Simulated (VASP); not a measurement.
# Which native defect does WC (Qusongite) form most easily?

Which native defect is cheapest in WC (Qusongite), and how does that change with the growth condition? The start is a cell from a database of measured crystal structures.

Program: VASP 6.6.1. Level of theory: PBEsol; plane waves and PAW (W, C), in the first sound run; inputs show where later runs differ. Results are calculated unless marked as measured.

Report form: the programs' logs are mostly left out.

**1. The host crystal**

Symmetry: P-6m2, No. 187, hexagonal system. The conventional cell has a = 2.907 Å, b = 2.907 Å, c = 2.837 Å, α = 90.00°, β = 90.00°, γ = 120.00°. W has 6 C at 2.20 Å nearest. Nearest to C lie 6 W at 2.20 Å. Farther neighbours are not listed.

**2. The host at zero pressure**

The later steps need the crystal at this functional's own lattice; a raised cutoff keeps the stress reliable while the cell changes.

INCAR

```
SYSTEM = WC
PREC = Accurate
ENCUT = 520
EDIFF = 1E-06
NELM = 120
ISMEAR = 0
SIGMA = 0.05
LREAL = .FALSE.
ALGO = Normal
GGA = PS
NBANDS = 11
LASPH = .TRUE.
LORBIT = 11
LWAVE = .FALSE.
LCHARG = .FALSE.
KPAR = 8
IBRION = 2
NSW = 40
ISIF = 3
EDIFFG = -0.02
POTIM = 0.4
```

POSCAR

```
WC
1.0
    2.9065000000      0.0000000000      0.0000000000
   -1.4532500000      2.5171028361      0.0000000000
    0.0000000000      0.0000000000      2.8366000000
W C
1 1
Direct
    0.0000000000      0.0000000000      0.0000000000
    0.6666666667      0.3333333333      0.5000000000
```

KPOINTS

```
Automatic mesh
0
Gamma
7 7 7
0 0 0
```

PAW data sets: W and C (PBE family, release 64).

Started as:

```console
> mpirun -np 8 vasp_std
```

The job ended after 7.8 s (8 MPI ranks of Intel Xeon Platinum 8259CL at 2.50GHz (Skylake/Cascade Lake), shared host; peak memory 1.2 GiB; 47 s of CPU time).

The k-mesh is coarse for a metal. The PAW data sets were made with PBE, which is usual practice but a small mismatch for other functionals. The data set W keeps the semicore shell frozen, which is cheaper and a little less accurate. The run keeps the 12 symmetry operations of its start, so it cannot find a distortion of lower symmetry.

Step by step:

| step | energy less that of the first step (eV) | largest force (eV/Å) | pressure (GPa) | volume (Å³) |
| --- | --- | --- | --- | --- |
| 1 | 0.0000 | 0.0000 | -3.70 | 20.75 |
| 2 | 0.0084 | 0.0000 | 8.63 | 20.18 |
| 3 | -0.0021 | 0.0000 | -0.02 | 20.57 |

| conventional cell, symmetrised | before | after | change |
| --- | --- | --- | --- |
| a (Å) | 2.907 | 2.899 | -0.3 % |
| b (Å) | 2.907 | 2.899 | -0.3 % |
| c (Å) | 2.837 | 2.827 | -0.3 % |
| volume (Å³/atom) | 10.38 | 10.29 | -0.9 % |

The relaxed structure:

```xyz
2
Lattice="2.8988 0.0000 0.0000 -1.4494 2.5105 0.0000 0.0000 0.0000 2.8270" Properties=species:S:1:pos:R:3 pbc="T T T"
W     0.0000    0.0000    0.0000
C     1.4494    0.8368    1.4135
```

This step gave:

```yaml
electronic_cycles: 24
electrons: 10
free_energy_toten: -23.98 eV
energy_at_zero_smearing: -23.98 eV
fermi_energy: 8.36 eV
metallic: yes
```

The run ended after 3 ionic steps, 0.002 eV below its first step, once forces and stress met EDIFFG = -0.02.

**3. The supercell without the defect**

System of this step: WC (Qusongite). The cell holds 54 atoms: 27 W and 27 C. Its edges and angles: a = 8.697 Å, b = 8.697 Å, c = 8.481 Å, α = 90.0°, β = 90.0°, γ = 120.0°. It derives from WC (Qusongite).

The same cell, mesh and cutoff without the defect give the energy to subtract and, in a gapped host, the band edges to count from, so that most errors cancel.

INCAR

```
SYSTEM = WC
PREC = Normal
ENCUT = 400
EDIFF = 1E-05
NELM = 120
ISMEAR = 1
SIGMA = 0.2
LREAL = Auto
ALGO = Fast
GGA = PS
NBANDS = 176
LASPH = .TRUE.
LORBIT = 11
LWAVE = .FALSE.
LCHARG = .FALSE.
KPAR = 4
NCORE = 2
```

POSCAR

```
WC
1.0
    8.6965342020      0.0000000000      0.0000000000
   -4.3482671010      7.5314195439      0.0000000000
    0.0000000000      0.0000000000      8.4809633964
W C
27 27
Direct
    0.0000000000      0.0000000000      0.0000000000
    0.0000000000      0.0000000000      0.3333333333
    0.0000000000      0.0000000000      0.6666666667
    0.0000000000      0.3333333333      0.0000000000
    0.0000000000      0.3333333333      0.3333333333
    0.0000000000      0.3333333333      0.6666666667
    0.0000000000      0.6666666667      0.0000000000
    0.0000000000      0.6666666667      0.3333333333
    0.0000000000      0.6666666667      0.6666666667
    0.3333333333      0.0000000000      0.0000000000
    0.3333333333      0.0000000000      0.3333333333
    0.3333333333      0.0000000000      0.6666666667
    0.3333333333      0.3333333333      0.0000000000
    0.3333333333      0.3333333333      0.3333333333
    0.3333333333      0.3333333333      0.6666666667
    0.3333333333      0.6666666667      0.0000000000
    0.3333333333      0.6666666667      0.3333333333
    0.3333333333      0.6666666667      0.6666666667
    0.6666666667      0.0000000000      0.0000000000
    0.6666666667      0.0000000000      0.3333333333
    0.6666666667      0.0000000000      0.6666666667
    0.6666666667      0.3333333333      0.0000000000
    0.6666666667      0.3333333333      0.3333333333
    0.6666666667      0.3333333333      0.6666666667
    0.6666666667      0.6666666667      0.0000000000
    0.6666666667      0.6666666667      0.3333333333
    0.6666666667      0.6666666667      0.6666666667
    0.2222222222      0.1111111111      0.1666666667
    0.2222222222      0.1111111111      0.5000000000
    0.2222222222      0.1111111111      0.8333333333
    0.2222222222      0.4444444444      0.1666666667
    0.2222222222      0.4444444444      0.5000000000
    0.2222222222      0.4444444444      0.8333333333
    0.2222222222      0.7777777778      0.1666666667
    0.2222222222      0.7777777778      0.5000000000
    0.2222222222      0.7777777778      0.8333333333
    0.5555555556      0.1111111111      0.1666666667
    0.5555555556      0.1111111111      0.5000000000
    0.5555555556      0.1111111111      0.8333333333
    0.5555555556      0.4444444444      0.1666666667
    0.5555555556      0.4444444444      0.5000000000
    0.5555555556      0.4444444444      0.8333333333
    0.5555555556      0.7777777778      0.1666666667
    0.5555555556      0.7777777778      0.5000000000
    0.5555555556      0.7777777778      0.8333333333
    0.8888888889      0.1111111111      0.1666666667
    0.8888888889      0.1111111111      0.5000000000
    0.8888888889      0.1111111111      0.8333333333
    0.8888888889      0.4444444444      0.1666666667
    0.8888888889      0.4444444444      0.5000000000
    0.8888888889      0.4444444444      0.8333333333
    0.8888888889      0.7777777778      0.1666666667
    0.8888888889      0.7777777778      0.5000000000
    0.8888888889      0.7777777778      0.8333333333
```

KPOINTS

```
Automatic mesh
0
Gamma
3 3 3
0 0 0
```

Started as:

```console
> mpirun -np 8 vasp_std
```

It took 2.3 min on 8 MPI ranks; peak memory 2.6 GiB; 14 min of CPU time.

This step gave:

* electronic cycles: 20
* electrons: 270
* free energy (TOTEN): -647.6275 eV
* energy at zero smearing: -647.6102 eV
* Fermi energy: 8.271 eV

At this cutoff and mesh the cell shows a pressure of -1.5 GPa, where the relaxation had removed it: an error of the smaller basis, which host and defect cells share.

The host is treated as a metal, as its relaxation found a gap under 0.3 eV or none, and only the neutral defect is run.

**4. Reference C**

This step: PBEsol; plane waves and PAW (C) (VASP 6.6.1).

System of this step: C. It takes space group Fd-3m (No. 227, cubic). The conventional cell has a = 3.570 Å, b = 3.570 Å, c = 3.570 Å, α = 90.00°, β = 90.00°, γ = 90.00°. Nearest to C lie 4 C at 1.55 Å.

The reference for C is its crystal, relaxed at the cutoff of the large cell.

INCAR

```
SYSTEM = C
PREC = Normal
ENCUT = 400
EDIFF = 1E-05
NELM = 120
ISMEAR = 0
SIGMA = 0.1
LREAL = Auto
ALGO = Fast
GGA = PS
NBANDS = 10
LORBIT = 11
LWAVE = .FALSE.
LCHARG = .FALSE.
KPAR = 8
LASPH = .TRUE.
IBRION = 2
NSW = 25
ISIF = 3
EDIFFG = -0.02
POTIM = 0.4
```

POSCAR

```
C
1.0
    0.0000000000      1.7850000000      1.7850000000
    1.7850000000      0.0000000000      1.7850000000
    1.7850000000      1.7850000000      0.0000000000
C
2
Direct
    0.0000000000      0.0000000000      0.0000000000
    0.2500000000      0.2500000000      0.2500000000
```

KPOINTS

```
Automatic mesh
0
Gamma
13 13 13
0 0 0
```

PAW data sets: C (PBE family, release 64).

Started as:

```console
> mpirun -np 8 vasp_std
```

Run time: 2.6 s. Hardware: 8 MPI ranks; peak memory 0.77 GiB.

The gap is read on the k-mesh alone, so it is an upper bound where the band edges lie off the mesh. The run keeps the 48 symmetry operations of its start, so it cannot find a distortion of lower symmetry.

The steps of the relaxation:

| step | energy less that of the first step (eV) | largest force (eV/Å) | pressure (GPa) | volume (Å³) |
| --- | --- | --- | --- | --- |
| 1 | 0.0000 | 0.0000 | -9.41 | 11.37 |
| 2 | -0.0007 | 0.0000 | 9.66 | 10.94 |
| 3 | -0.0068 | 0.0000 | -0.03 | 11.15 |

| conventional cell, symmetrised | before | after | change |
| --- | --- | --- | --- |
| a (Å) | 3.570 | 3.546 | -0.7 % |
| b (Å) | 3.570 | 3.546 | -0.7 % |
| c (Å) | 3.570 | 3.546 | -0.7 % |
| volume (Å³/atom) | 5.69 | 5.57 | -2.0 % |

The relaxed structure:

```xyz
2
Lattice="0.0000 1.7730 1.7730 1.7730 0.0000 1.7730 1.7730 1.7730 0.0000" Properties=species:S:1:pos:R:3 pbc="T T T"
C     0.0000    0.0000    0.0000
C     0.8865    0.8865    0.8865
```

This step gave:

| Quantity | Value |
| --- | --- |
| electronic cycles | 18 |
| electrons | 8 |
| free energy (TOTEN) | -19.26 eV |
| Fermi energy | 10.47 eV |
| metallic | no |
| gap on the k-mesh | 4.030 eV |
| least direct gap on the k-mesh | 5.583 eV |

The run ended after 3 ionic steps, 0.007 eV below its first step, once forces and stress met EDIFFG = -0.02.

Energy at zero smearing: -19.26447 eV.

**5. Reference W**

This step: PBEsol; plane waves and PAW (W) (VASP 6.6.1).

System of this step: W. The structure is cubic, space group Im-3m (No. 229). The conventional cell has a = 3.160 Å, b = 3.160 Å, c = 3.160 Å, α = 90.00°, β = 90.00°, γ = 90.00°. Nearest to W lie 8 W at 2.74 Å.

The reference for W is its crystal, relaxed at the cutoff of the large cell.

INCAR

```
SYSTEM = W
PREC = Normal
ENCUT = 400
EDIFF = 1E-05
NELM = 120
ISMEAR = 1
SIGMA = 0.1
LREAL = Auto
ALGO = Fast
GGA = PS
NBANDS = 9
LASPH = .TRUE.
LORBIT = 11
LWAVE = .FALSE.
LCHARG = .FALSE.
KPAR = 8
IBRION = 2
NSW = 25
ISIF = 3
EDIFFG = -0.02
POTIM = 0.4
```

POSCAR

```
W
1.0
   -1.5800000000      1.5800000000      1.5800000000
    1.5800000000     -1.5800000000      1.5800000000
    1.5800000000      1.5800000000     -1.5800000000
W
1
Direct
    0.0000000000      0.0000000000      0.0000000000
```

KPOINTS

```
Automatic mesh
0
Gamma
12 12 12
0 0 0
```

Potentials, in the order of the species: W (PBE family, release 64).

Started as:

```console
> mpirun -np 8 vasp_std
```

It took 5.6 s on 8 MPI ranks; peak memory 0.82 GiB.

The steps of the relaxation:

| step | energy less that of the first step (eV) | largest force (eV/Å) | pressure (GPa) | volume (Å³) |
| --- | --- | --- | --- | --- |
| 1 | 0.0000 | 0.0000 | -4.54 | 15.78 |
| 2 | 0.0189 | 0.0000 | 12.87 | 14.98 |
| 3 | -0.0034 | 0.0000 | 0.08 | 15.55 |

| conventional cell, symmetrised | before | after | change |
| --- | --- | --- | --- |
| a (Å) | 3.160 | 3.145 | -0.5 % |
| b (Å) | 3.160 | 3.145 | -0.5 % |
| c (Å) | 3.160 | 3.145 | -0.5 % |
| volume (Å³/atom) | 15.78 | 15.55 | -1.4 % |

Final coordinates:

```
W
1.0
    -1.57236    1.57236    1.57236
     1.57236   -1.57236    1.57236
     1.57236    1.57236   -1.57236
W
1
Direct
  0.00000 0.00000 0.00000
```

This step gave:

* electronic cycles: 26
* electrons: 6
* free energy (TOTEN): -13.88 eV
* energy at zero smearing: -13.88 eV
* Fermi energy: 7.788 eV
* metallic: yes

The run ended after 3 ionic steps, 0.003 eV below its first step, once forces and stress met EDIFFG = -0.02.

Energy at zero smearing: -13.88429 eV.

**6. Relaxing the defect, 53 atoms, defect W vacancy**

This step: PBEsol; plane waves and PAW (W, C) (VASP 6.6.1).

System of this step: W26C27 (Qusongite). The cell holds 53 atoms: 26 W and 27 C. Its edges and angles: a = 8.697 Å, b = 8.697 Å, c = 8.481 Å, α = 90.0°, β = 90.0°, γ = 120.0°. It derives from WC (Qusongite). Nearest the centre at fractional (0.000, 0.000, 0.000): C47 at 2.19 Å, C45 at 2.19 Å, C27 at 2.19 Å, C29 at 2.19 Å, C51 at 2.19 Å, C53 at 2.19 Å, W1 at 2.83 Å, W2 at 2.83 Å.

The host is treated as a metal, since its gap is under 0.3 eV or closed. The run keeps 12 symmetry operations, which cuts the number of k-points but bars distortions that break them. The atoms relax at the host's fixed cell.

INCAR

```
SYSTEM = W26C27
PREC = Normal
ENCUT = 400
EDIFF = 1E-05
NELM = 120
ISMEAR = 1
SIGMA = 0.2
LREAL = Auto
ALGO = Fast
GGA = PS
NBANDS = 176
LASPH = .TRUE.
LORBIT = 11
LWAVE = .FALSE.
LCHARG = .TRUE.
KPAR = 4
NCORE = 2
IBRION = 2
NSW = 50
ISIF = 2
EDIFFG = -0.03
POTIM = 0.4
MAXMIX = 40
ISYM = 2
```

POSCAR

```
W26C27
1.0
    8.6965342020      0.0000000000      0.0000000000
   -4.3482671010      7.5314195439      0.0000000000
    0.0000000000      0.0000000000      8.4809633964
W C
26 27
Direct
    0.0000000000      0.0000000000      0.3333333300
    0.0000000000      0.0000000000      0.6666666700
    0.0000000000      0.3333333300      0.0000000000
    0.0000000000      0.3333333300      0.3333333300
    0.0000000000      0.3333333300      0.6666666700
    0.0000000000      0.6666666700      0.0000000000
    0.0000000000      0.6666666700      0.3333333300
    0.0000000000      0.6666666700      0.6666666700
    0.3333333300      0.0000000000      0.0000000000
    0.3333333300      0.0000000000      0.3333333300
    0.3333333300      0.0000000000      0.6666666700
    0.3333333300      0.3333333300      0.0000000000
    0.3333333300      0.3333333300      0.3333333300
    0.3333333300      0.3333333300      0.6666666700
    0.3333333300      0.6666666700      0.0000000000
    0.3333333300      0.6666666700      0.3333333300
    0.3333333300      0.6666666700      0.6666666700
    0.6666666700      0.0000000000      0.0000000000
    0.6666666700      0.0000000000      0.3333333300
    0.6666666700      0.0000000000      0.6666666700
    0.6666666700      0.3333333300      0.0000000000
    0.6666666700      0.3333333300      0.3333333300
    0.6666666700      0.3333333300      0.6666666700
    0.6666666700      0.6666666700      0.0000000000
    0.6666666700      0.6666666700      0.3333333300
    0.6666666700      0.6666666700      0.6666666700
    0.2222222200      0.1111111100      0.1666666700
    0.2222222200      0.1111111100      0.5000000000
    0.2222222200      0.1111111100      0.8333333300
    0.2222222200      0.4444444400      0.1666666700
    0.2222222200      0.4444444400      0.5000000000
    0.2222222200      0.4444444400      0.8333333300
    0.2222222200      0.7777777800      0.1666666700
    0.2222222200      0.7777777800      0.5000000000
    0.2222222200      0.7777777800      0.8333333300
    0.5555555600      0.1111111100      0.1666666700
    0.5555555600      0.1111111100      0.5000000000
    0.5555555600      0.1111111100      0.8333333300
    0.5555555600      0.4444444400      0.1666666700
    0.5555555600      0.4444444400      0.5000000000
    0.5555555600      0.4444444400      0.8333333300
    0.5555555600      0.7777777800      0.1666666700
    0.5555555600      0.7777777800      0.5000000000
    0.5555555600      0.7777777800      0.8333333300
    0.8888888900      0.1111111100      0.1666666700
    0.8888888900      0.1111111100      0.5000000000
    0.8888888900      0.1111111100      0.8333333300
    0.8888888900      0.4444444400      0.1666666700
    0.8888888900      0.4444444400      0.5000000000
    0.8888888900      0.4444444400      0.8333333300
    0.8888888900      0.7777777800      0.1666666700
    0.8888888900      0.7777777800      0.5000000000
    0.8888888900      0.7777777800      0.8333333300
```

KPOINTS

```
Automatic mesh
0
Gamma
3 3 3
0 0 0
```

The projector-augmented-wave data sets are W and C (PBE family, release 64).

Started as:

```console
> mpirun -np 8 vasp_std
```

Wall time 7.6 min (8 MPI ranks); peak memory 2.8 GiB.

Step by step:

| step | energy less that of the first step (eV) | largest force (eV/Å) |
| --- | --- | --- |
| 1 | 0.0000 | 2.0561 |
| 2 | -0.5375 | 0.5735 |
| 3 | -0.5460 | 0.5883 |
| 4 | -0.6780 | 0.2737 |
| 5 | -0.6833 | 0.2519 |
| 6 | -0.7017 | 0.1182 |
| 7 | -0.7025 | 0.0713 |
| 8 | -0.7041 | 0.0416 |
| 9 | -0.7041 | 0.0269 |

The atoms that moved most (Å):

| atom | dx | dy | dz | length |
| --- | --- | --- | --- | --- |
| C45 | -0.070 | 0.041 | 0.050 | 0.095 |
| C47 | -0.070 | 0.041 | -0.050 | 0.095 |
| C27 | 0.070 | 0.041 | 0.050 | 0.095 |
| C29 | 0.070 | 0.041 | -0.050 | 0.095 |
| C51 | 0.000 | -0.081 | 0.050 | 0.095 |
| C53 | 0.000 | -0.081 | -0.050 | 0.095 |
| W1 | 0.000 | 0.000 | -0.074 | 0.074 |
| W2 | 0.000 | 0.000 | 0.074 | 0.074 |

This step gave:

- electronic cycles: 68
- electrons: 264
- free energy (TOTEN): -626.8491 eV
- energy at zero smearing: -626.8438 eV
- Fermi energy: 7.896 eV

Valence density in the ac plane at fractional y = 0.000, through the centre, with atoms of W within 0.45 Å of it. It is the smooth field of the valence electrons, not physical close to the nuclei.

Values in e/Å³, 12 rows by 16 columns, each cell a mean:
```
0.04 0.07 0.15 0.30 0.55 0.64 0.52 0.38 0.36 0.46 0.62 0.61 0.39 0.19 0.09 0.05
0.13 0.20 0.34 0.43 0.41 0.40 0.40 0.47 0.50 0.42 0.40 0.40 0.42 0.39 0.25 0.14
0.41 0.39 0.43 0.45 0.44 0.46 0.42 0.44 0.46 0.42 0.45 0.45 0.44 0.45 0.39 0.40
0.71 0.53 0.36 0.39 0.58 0.71 0.58 0.39 0.35 0.51 0.69 0.64 0.45 0.35 0.45 0.64
0.60 0.47 0.36 0.38 0.54 0.66 0.55 0.39 0.36 0.48 0.64 0.59 0.43 0.35 0.42 0.57
0.35 0.39 0.48 0.47 0.39 0.40 0.40 0.46 0.48 0.41 0.40 0.39 0.44 0.50 0.42 0.35
0.40 0.39 0.45 0.44 0.42 0.46 0.43 0.43 0.45 0.42 0.45 0.44 0.42 0.46 0.41 0.39
0.68 0.51 0.35 0.38 0.58 0.72 0.59 0.39 0.35 0.51 0.70 0.64 0.45 0.34 0.44 0.62
0.65 0.50 0.37 0.39 0.54 0.65 0.54 0.39 0.37 0.48 0.63 0.59 0.44 0.37 0.44 0.60
0.30 0.33 0.44 0.46 0.41 0.40 0.40 0.47 0.50 0.41 0.40 0.40 0.44 0.46 0.37 0.30
0.09 0.15 0.28 0.39 0.43 0.46 0.43 0.44 0.46 0.42 0.45 0.45 0.40 0.33 0.19 0.10
0.03 0.06 0.13 0.28 0.59 0.72 0.54 0.37 0.34 0.47 0.67 0.67 0.39 0.17 0.07 0.03
```
Columns run along a (8.7 Å), rows up along c (8.5 Å). Atoms in or near the plane, at fractional coordinates: W at (0.00, 0.32), W at (0.00, 0.68), W at (0.33, 0.00), W at (0.33, 0.33), W at (0.33, 0.67), W at (0.67, 0.00), W at (0.67, 0.33), W at (0.67, 0.67).

The run ended after 9 ionic steps, 0.704 eV below its first step, once the forces on the free atoms met EDIFFG = -0.03.

The 6 first neighbours (C) lie 2.19 Å from the site in the perfect crystal and 2.29 Å on average after the relaxation (+4.3 %).

**7. Energies of this defect, 53 atoms, defect vacancy, element W**

This step: point defect, PBEsol; plane waves and PAW (VASP 6.6.1).

No new run; the numbers come from the runs before.

This step gave:

| Item | Value |
| --- | --- |
| formation energy of the neutral defect | 6.882 eV |
| host formation enthalpy | -0.2345 eV/atom |

Formation energy:

| formation energy (eV) | largest move (Å) |
| --- | --- |
| 6.882 | 0.09547 |

The formation energy is the energy of the relaxed defect cell less that of the perfect cell, with each removed atom booked to its reference and each added atom taken from it.

References, in eV an atom: C -9.632 (crystal Fd-3m) and W -13.884 (crystal Im-3m). They were run at the supercell's cutoff and functional, without U, and count each element from its own phase.

(Continued in part 2 of 2.)

[Lines on the potential files, build, host, timing and source positions are cut from VASP's logs without a mark.]

[Logs are printed without paths, hosts, clocks, repeated set-up lines and the standing remarks that a program may print on its own settings, such as how far it seeks lower states.]

[Hosts, paths, dates, database ids (printed as entryN), source tags and the programs' standing remarks are cut or masked in the printed files.]

[Runs that stopped without an error message from VASP are left out.]

[In band tables of VASP the shares of atoms and orbitals are scaled to a sum of 1 inside the atoms' spheres.]
